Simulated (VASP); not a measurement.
# HfO2: which input changes matter, part 2 of 3

Which changes to a sound input spoil a run on HfO2, which are harmless, and which give a warning? All runs use PBE. The start is a cell from a database of measured crystal structures.

VASP 6.6.1, plane waves and PAW; the level of theory is named at each step.

So far. Step 2 (Reference run): The pressure is -6.00 GPa and the largest force 0.000 eV/Å, so the cell is not at a minimum at these settings. Step 3 (Self-consistent run (PBE), changed input): Against the reference run the energy at zero smearing moves by -0.00 meV an atom and the pressure by +0.01 GPa.

## (6) Full relaxation (PBE), changed input

Level of this step: PBE; plane waves and PAW (Hf_pv, O) (VASP).

The start need not lie at this functional's minimum. ISIF = 3 frees volume, shape and positions, and EDIFFG sets the threshold on forces and stress at which the search stops. Some settings are moved from the usual, to see what they do.

The input, INCAR:

```
SYSTEM = HfO2
PREC = Accurate
ENCUT = 520
EDIFF = 1E-06
NELM = 100
ISMEAR = -4
SIGMA = 0.1
LREAL = .FALSE.
ALGO = Normal
GGA = PE
NBANDS = 17
LASPH = .TRUE.
LORBIT = 11
LWAVE = .FALSE.
LCHARG = .FALSE.
KPAR = 4
IBRION = 2
NSW = 60
ISIF = 3
EDIFFG = -0.01
NELECT = 23
```

The input, POSCAR:

```
HfO2
1.0
    0.0000000000      2.5575000000      2.5575000000
    2.5575000000      0.0000000000      2.5575000000
    2.5575000000      2.5575000000      0.0000000000
Hf O
1 2
Direct
    0.0000000000      0.0000000000      0.0000000000
    0.2500000000      0.2500000000      0.2500000000
    0.7500000000      0.7500000000      0.7500000000
```

The input, KPOINTS:

```
Automatic mesh
0
Monkhorst-Pack
9 9 9
0 0 0
```

Potentials, in the order of the species: Hf_pv and O (PBE family, release 64).

Command:

```sh
$ mpirun -np 4 vasp_std
```

What it wrote:

```text
[... set-up lines as in an earlier step ...]
 entering main loop
       N       E                     dE             d eps       ncg     rms          rms(c)
DAV:   1     0.107917295823E+03    0.10792E+03   -0.13091E+04  1190   0.131E+03
DAV:   2    -0.234443655619E+02   -0.13136E+03   -0.12929E+03  1577   0.305E+02
DAV:   3    -0.274033409749E+02   -0.39590E+01   -0.39453E+01  1389   0.488E+01
DAV:   4    -0.274267529168E+02   -0.23412E-01   -0.23393E-01  1595   0.410E+00
DAV:   5    -0.274269047055E+02   -0.15179E-03   -0.15178E-03  1404   0.304E-01BRMIX: very serious problems
 the old and the new charge density differ
 old charge density:    22.00000 new   23.00000
BRMIX: very serious problems
 the old and the new charge density differ
 old charge density:    22.00000 new   23.00000
BRMIX: very serious problems
 the old and the new charge density differ
 old charge density:    22.00000 new   23.00000
BRMIX: very serious problems
 the old and the new charge density differ
 old charge density:    22.00000 new   23.00000
    0.461E+01
DAV:   6    -0.220675503600E+02    0.53594E+01   -0.27580E+01  1272   0.365E+01    0.412E+01
DAV:   7    -0.219842007930E+02    0.83350E-01   -0.91620E-01  1318   0.749E+00    0.288E+01
DAV:   8    -0.219629621996E+02    0.21239E-01   -0.18494E-01  1236   0.420E+00    0.103E+01
DAV:   9    -0.219490040163E+02    0.13958E-01   -0.37148E-02  1319   0.165E+00    0.912E-01
DAV:  10    -0.219489460113E+02    0.58005E-04   -0.14252E-03  1376   0.300E-01    0.100E-01
DAV:  11    -0.219489442943E+02    0.17170E-05   -0.71045E-05  1345   0.682E-02    0.950E-02
DAV:  12    -0.219489500087E+02   -0.57143E-05   -0.12051E-05  1334   0.302E-02    0.223E-02
DAV:  13    -0.219489501792E+02   -0.17058E-06   -0.46403E-07   757   0.539E-03
   1 F= -.21948950E+02 E0= -.21948950E+02  d E =-.219490E+02
 curvature:   0.00 expect dE= 0.000E+00 dE for cont linesearch  0.000E+00
 trial: gam= 0.00000 g(F)=  0.101E-46 g(S)=  0.492E+01 ort = 0.000E+00 (trialstep = 0.100E+01)
 search vector abs. value=  0.492E+01
 bond charge predicted
 -----------------------------------------------------------------------------
|                                                                             |
|           W    W    AA    RRRRR   N    N  II  N    N   GGGG   !!!           |
|           W    W   A  A   R    R  NN   N  II  NN   N  G    G  !!!           |
|           W    W  A    A  R    R  N N  N  II  N N  N  G       !!!           |
|           W WW W  AAAAAA  RRRRR   N  N N  II  N  N N  G  GGG   !            |
|           WW  WW  A    A  R   R   N   NN  II  N   NN  G    G                |
|           W    W  A    A  R    R  N    N  II  N    N   GGGG   !!!           |
|                                                                             |
|     Tetrahedron method does not include variations of the Fermi             |
|     occupations, so forces and stress will be inaccurate. We suggest        |
|     using a different smearing scheme ISMEAR = 1 or 2 for metals in         |
|     relaxations.                                                            |
|                                                                             |
 -----------------------------------------------------------------------------

       N       E                     dE             d eps       ncg     rms          rms(c)
DAV:   1    -0.476677069128E+02   -0.25719E+02   -0.56019E+02  1191   0.183E+02    0.537E+01
DAV:   2    -0.286000180630E+02    0.19068E+02   -0.12425E+02  1238   0.660E+01    0.231E+01
DAV:   3    -0.243174215471E+02    0.42826E+01   -0.73327E+01  1360   0.346E+01    0.191E+01
DAV:   4    -0.223332372566E+02    0.19842E+01   -0.98809E+00  1358   0.184E+01    0.643E+00
DAV:   5    -0.222382438976E+02    0.94993E-01   -0.37294E-01  1268   0.351E+00    0.346E+00
DAV:   6    -0.222169733856E+02    0.21271E-01   -0.13784E-01  1470   0.180E+00    0.114E+00
DAV:   7    -0.222183781159E+02   -0.14047E-02   -0.74611E-03  1374   0.562E-01    0.424E-01
DAV:   8    -0.222185526882E+02   -0.17457E-03   -0.15718E-03  1521   0.256E-01    0.105E-01
DAV:   9    -0.222185579184E+02   -0.52302E-05   -0.16125E-04  1403   0.754E-02    0.584E-02
DAV:  10    -0.222185602897E+02   -0.23713E-05   -0.54723E-05  1438   0.441E-02    0.237E-02
DAV:  11    -0.222185605729E+02   -0.28316E-06   -0.10126E-06   898   0.682E-03
   2 F= -.22218561E+02 E0= -.22218561E+02  d E =-.269610E+00
[... from here on, the cycles between the ionic steps are left out ...]
   3 F= -.23015146E+02 E0= -.23015146E+02  d E =-.106620E+01
   4 F= -.23015975E+02 E0= -.23015975E+02  d E =-.106702E+01
   5 F= -.23015880E+02 E0= -.23015880E+02  d E =-.106693E+01
   6 F= -.23015884E+02 E0= -.23015884E+02  d E =-.395395E-05
   7 F= -.23015898E+02 E0= -.23015898E+02  d E =-.172584E-04
   8 F= -.23015898E+02 E0= -.23015898E+02  d E =0.180830E-07
   9 F= -.23015898E+02 E0= -.23015898E+02  d E =-.179009E-06
  10 F= -.23015898E+02 E0= -.23015898E+02  d E =-.530697E-06
  11 F= -.23015899E+02 E0= -.23015899E+02  d E =-.123460E-05
  12 F= -.23015900E+02 E0= -.23015900E+02  d E =-.263775E-05
  13 F= -.23015903E+02 E0= -.23015903E+02  d E =-.543105E-05
  14 F= -.23015909E+02 E0= -.23015909E+02  d E =-.109677E-04
  15 F= -.23015919E+02 E0= -.23015919E+02  d E =-.215208E-04
  16 F= -.23015939E+02 E0= -.23015939E+02  d E =-.409578E-04
  17 F= -.23015972E+02 E0= -.23015972E+02  d E =-.739224E-04
 curvature:  -0.10 expect dE=-0.183E-04 dE for cont linesearch -0.183E-04
 ZBRENT: increasing intervall
 opt :   0.3843  next Energy=   -23.016012 (dE=-0.115E-03)
 bond charge predicted
 -----------------------------------------------------------------------------
|                                                                             |
|           W    W    AA    RRRRR   N    N  II  N    N   GGGG   !!!           |
|           W    W   A  A   R    R  NN   N  II  NN   N  G    G  !!!           |
|           W    W  A    A  R    R  N N  N  II  N N  N  G       !!!           |
|           W WW W  AAAAAA  RRRRR   N  N N  II  N  N N  G  GGG   !            |
|           WW  WW  A    A  R   R   N   NN  II  N   NN  G    G                |
|           W    W  A    A  R    R  N    N  II  N    N   GGGG   !!!           |
|                                                                             |
|     Tetrahedron method does not include variations of the Fermi             |
|     occupations, so forces and stress will be inaccurate. We suggest        |
|     using a different smearing scheme ISMEAR = 1 or 2 for metals in         |
|     relaxations.                                                            |
|                                                                             |
 -----------------------------------------------------------------------------

       N       E                     dE             d eps       ncg     rms          rms(c)
DAV:   1    -0.230161334301E+02   -0.16180E-03   -0.27060E-03  1231   0.434E-01    0.118E-01
DAV:   2    -0.230160345810E+02    0.98849E-04   -0.51595E-04  1205   0.149E-01    0.274E-02
DAV:   3    -0.230160173187E+02    0.17262E-04   -0.51561E-05  1319   0.463E-02    0.247E-02
DAV:   4    -0.230160133086E+02    0.40100E-05   -0.14238E-05  1401   0.263E-02    0.167E-02
DAV:   5    -0.230160133056E+02    0.30841E-08   -0.17935E-07   609   0.319E-03
  18 F= -.23016013E+02 E0= -.23016013E+02  d E =-.115648E-03
 curvature:  -0.23 expect dE=-0.838E-05 dE for cont linesearch -0.838E-05
 trial: gam=-0.19714 g(F)=  0.626E-47 g(S)=  0.369E-04 ort = 0.137E-03 (trialstep = 0.770E-01)
 search vector abs. value=  0.269E-05
 reached required accuracy - stopping structural energy minimisation
 -----------------------------------------------------------------------------
|                                                                             |
|           W    W    AA    RRRRR   N    N  II  N    N   GGGG   !!!           |
|           W    W   A  A   R    R  NN   N  II  NN   N  G    G  !!!           |
|           W    W  A    A  R    R  N N  N  II  N N  N  G       !!!           |
|           W WW W  AAAAAA  RRRRR   N  N N  II  N  N N  G  GGG   !            |
|           WW  WW  A    A  R   R   N   NN  II  N   NN  G    G                |
|           W    W  A    A  R    R  N    N  II  N    N   GGGG   !!!           |
|                                                                             |
|     Tetrahedron method does not include variations of the Fermi             |
|     occupations, so forces and stress will be inaccurate. We suggest        |
|     using a different smearing scheme ISMEAR = 1 or 2 for metals in         |
|     relaxations.                                                            |
|                                                                             |
 -----------------------------------------------------------------------------
```

Wall time 26 s (4 MPI ranks of Intel Xeon 6975P-C (Granite Rapids), shared host); peak memory 0.65 GiB; 100 s of CPU time.

From OUTCAR (step 6):

```text
NELECT = 23

 ion  position               nearest neighbor table
   1  0.000  0.000  0.000-   3 2.21   3 2.21   3 2.21   2 2.21   3 2.21   2 2.21   2 2.21   2 2.21

 E-fermi :   6.0208

 k-point     1 :       0.0000    0.0000    0.0000
  band No.  band energies     occupation
    ...
     10       1.5895      2.00000
     11       1.5895      2.00000
     12       5.6047      2.00000
     13       5.7306      2.00000
     14       5.7306      0.99040
     15      10.3229      0.00000
     16      10.3229      0.00000
     17      10.3229      0.00000

  Total        0.0276752      0.0276752      0.0276752      0.0000000      0.0000000      0.0000000
  in kB        1.0558817      1.0558817      1.0558817      0.0000000      0.0000000      0.0000000
  external PRESSURE =       1.0558817 kB  Pullay stress =       0.0000000 kB

 POSITION                                       TOTAL-FORCE (eV/Angst)
 -----------------------------------------------------------------------------------
      0.00000      0.00000      0.00000         0.000000     -0.000000     -0.000000
      1.37939      1.37939      1.37939         0.000000      0.000000      0.000000
      4.13818      4.13818      4.13818        -0.000000     -0.000000     -0.000000
 -----------------------------------------------------------------------------------
    total drift:                                0.000000      0.000000      0.000000

  FREE ENERGIE OF THE ION-ELECTRON SYSTEM (eV)
  ---------------------------------------------------
  free  energy   TOTEN  =       -23.0160133056 eV

  energy  without entropy=      -23.0160133056  energy(sigma->0) =      -23.01601331

 reached required accuracy - stopping structural energy minimisation

[... 6 parts as in an earlier step ...]

[... 10 further parts left out ...]
```

The run converged; its settings lie outside those of the reference runs, so its numbers are set aside.

Settings moved from the usual: ISMEAR = -4, SIGMA = 0.1 and NELECT = 23.0.

NELECT differs from the neutral count, so the cell is charged against a uniform background: another system, not a numerical setting.

## (7) Full relaxation (PBE), changed input, try 2

This run is made with a changed input; what comes of it follows.

The input, INCAR:

```
SYSTEM = HfO2
PREC = Accurate
ENCUT = 520
EDIFF = 1E-06
NELM = 95
ISMEAR = -1
SIGMA = 0.05
LREAL = .FALSE.
ALGO = Normal
GGA = PE
NBANDS = 17
LASPH = .TRUE.
LORBIT = 11
LWAVE = .FALSE.
LCHARG = .FALSE.
KPAR = 4
IBRION = 3
NSW = 30
ISIF = 3
EDIFFG = -0.01
POTIM = 2
```

POSCAR is that of step 6.

The input, KPOINTS:

```
Automatic mesh
0
Gamma
9 9 9
0 0 0
```

Command:

```sh
$ mpirun -np 4 vasp_std
```

What it wrote:

```text
[... set-up lines as in an earlier step ...]
 entering main loop
       N       E                     dE             d eps       ncg     rms          rms(c)
[... 14 cycles as in an earlier step ...]
   1 F= -.30233561E+02 E0= -.30233561E+02  d E =-.302336E+02
 -9.183549615799121E-041
quench:  g(F)=  0.215E-47 g(S)=  0.303E+00 dE (1.order)=-0.606E+00
[...]
N       E                     dE             d eps       ncg     rms          rms(c)
DAV:   1    -0.466884312960E+02   -0.16455E+02   -0.72516E+02  1304   0.270E+02    0.112E+02
DAV:   2    -0.252536489918E+02    0.21435E+02   -0.50816E+01  1236   0.589E+01    0.597E+01
DAV:   3    -0.210400989042E+02    0.42136E+01   -0.92798E+00  1384   0.279E+01    0.231E+01
DAV:   4    -0.207885190806E+02    0.25158E+00   -0.91649E-01  1347   0.106E+01    0.149E+01
DAV:   5    -0.208424768291E+02   -0.53958E-01   -0.38608E-01  1283   0.540E+00    0.122E+01
DAV:   6    -0.207840722151E+02    0.58405E-01   -0.19532E-01  1248   0.361E+00    0.847E-01
DAV:   7    -0.207844061275E+02   -0.33391E-03   -0.44195E-03  1393   0.619E-01    0.261E-01
DAV:   8    -0.207844225872E+02   -0.16460E-04   -0.49321E-05  1503   0.784E-02    0.101E-01
DAV:   9    -0.207844234182E+02   -0.83100E-06   -0.55296E-06  1397   0.222E-02
   2 F= -.20784423E+02 E0= -.20784423E+02  d E =0.944914E+01
quench:  g(F)=  0.120E-45 g(S)=  0.389E+03 dE (1.order)=-0.757E+03
[...]
N       E                     dE             d eps       ncg     rms          rms(c)
DAV:   1     0.552529533599E+03    0.57331E+03   -0.74997E+03  2351   0.126E+02    0.116E+02
DAV:   2     0.573041172568E+03    0.20512E+02   -0.54779E+02  1286   0.115E+02    0.845E+01
DAV:   3     0.630683430262E+03    0.57642E+02   -0.53188E+02  1644   0.287E+01    0.467E+01
DAV:   4     0.664566321219E+03    0.33883E+02   -0.10736E+00  1214   0.404E+00    0.189E+01
[...]
DAV:  26     0.716284474111E+03   -0.37246E-04   -0.69144E-06  1291   0.655E-03    0.562E-03
DAV:  27     0.716284466459E+03   -0.76528E-05   -0.32587E-06   596   0.363E-03    0.447E-03
DAV:  28     0.716284466056E+03   -0.40231E-06   -0.85712E-07   595   0.243E-03
 -----------------------------------------------------------------------------
|                                                                             |
|               ----> ADVICE to this user running VASP <----                  |
|                                                                             |
|     Your highest band is occupied at some k-points! Unless you are          |
|     performing a calculation for an insulator or semiconductor, without     |
|     unoccupied bands, you have included TOO FEW BANDS!! Please increase     |
|     the parameter NBANDS in file INCAR to ensure that the highest band      |
|     is unoccupied at all k-points. It is always recommended to include      |
|     a few unoccupied bands to accelerate the convergence of                 |
|     molecular-dynamics runs (even for insulators or semiconductors),        |
|     since the presence of unoccupied bands improves wavefunction            |
|     prediction and helps to suppress 'band-crossings'.                      |
|                                                                             |
 -----------------------------------------------------------------------------

   3 F= 0.71628447E+03 E0= 0.71641690E+03  d E =0.737069E+03
 summed vel is now  9.403954806578300E-038  4.701977403289150E-038
 -7.523163845262640E-037
quench:  g(F)=  0.522E-40 g(S)=  0.132E+05 dE (1.order)=-0.219E+05
[...]
-----------------------------------------------------------------------------
|                                                                             |
|     EEEEEEE  RRRRRR   RRRRRR   OOOOOOO  RRRRRR      ###     ###     ###     |
|     E        R     R  R     R  O     O  R     R     ###     ###     ###     |
|     E        R     R  R     R  O     O  R     R     ###     ###     ###     |
|     EEEEE    RRRRRR   RRRRRR   O     O  RRRRRR       #       #       #      |
|     E        R   R    R   R    O     O  R   R                               |
|     E        R    R   R    R   O     O  R    R      ###     ###     ###     |
|     EEEEEEE  R     R  R     R  OOOOOOO  R     R     ###     ###     ###     |
|                                                                             |
|     Orbital orthonormalization failed in the inversion of matrix            |
|     LAPACK: Routine ZPOTRF failed! kpoint: 1 spin: 1                        |
|                                                                             |
|     Possible solutions for this issue are:                                  |
|     - Please check whether the atoms are too close to each other.           |
|     - Decreasing POTIM might help during relaxations or MDs.                |
|     - Deleting CHGCAR or WAVECAR if incompatible with the structure.        |
|     - Try calculating without symmetrizing (ISYM = 0 or ISYM = -1).         |
|     - As last resort: using a different PAW for some of the atoms.          |
|                                                                             |
|       ---->  I REFUSE TO CONTINUE WITH THIS SICK JOB ... BYE!!! <----       |
|                                                                             |
 -----------------------------------------------------------------------------

1
1
1
1
```

Wall time 18 s (4 MPI ranks).

The run ended with an error.

VASP's message: “Orbital orthonormalization failed in the inversion of matrix LAPACK: Routine ZPOTRF failed! kpoint: 1 spin: 1”. No number of this run is used.

The fault in the input: ionic step far too long (POTIM = 2.0 and IBRION = 3). Lower POTIM, or use IBRION = 2.

(Part 2 of 3 ends here.)

[Lines on the potential files, build, host, timing and source positions are cut from VASP's logs without a mark.]

[Logs are printed without paths, hosts, clocks, repeated set-up lines and the standing remarks that a program may print on its own settings, such as how far it seeks lower states.]

[Hosts, paths, dates, database ids (printed as entryN), source tags and the programs' standing remarks are cut or masked in the printed files.]

[A measured line is paired with the nearest computed mode of its activity, which favours agreement.]

[In band tables of VASP the shares of atoms and orbitals are scaled to a sum of 1 inside the atoms' spheres.]
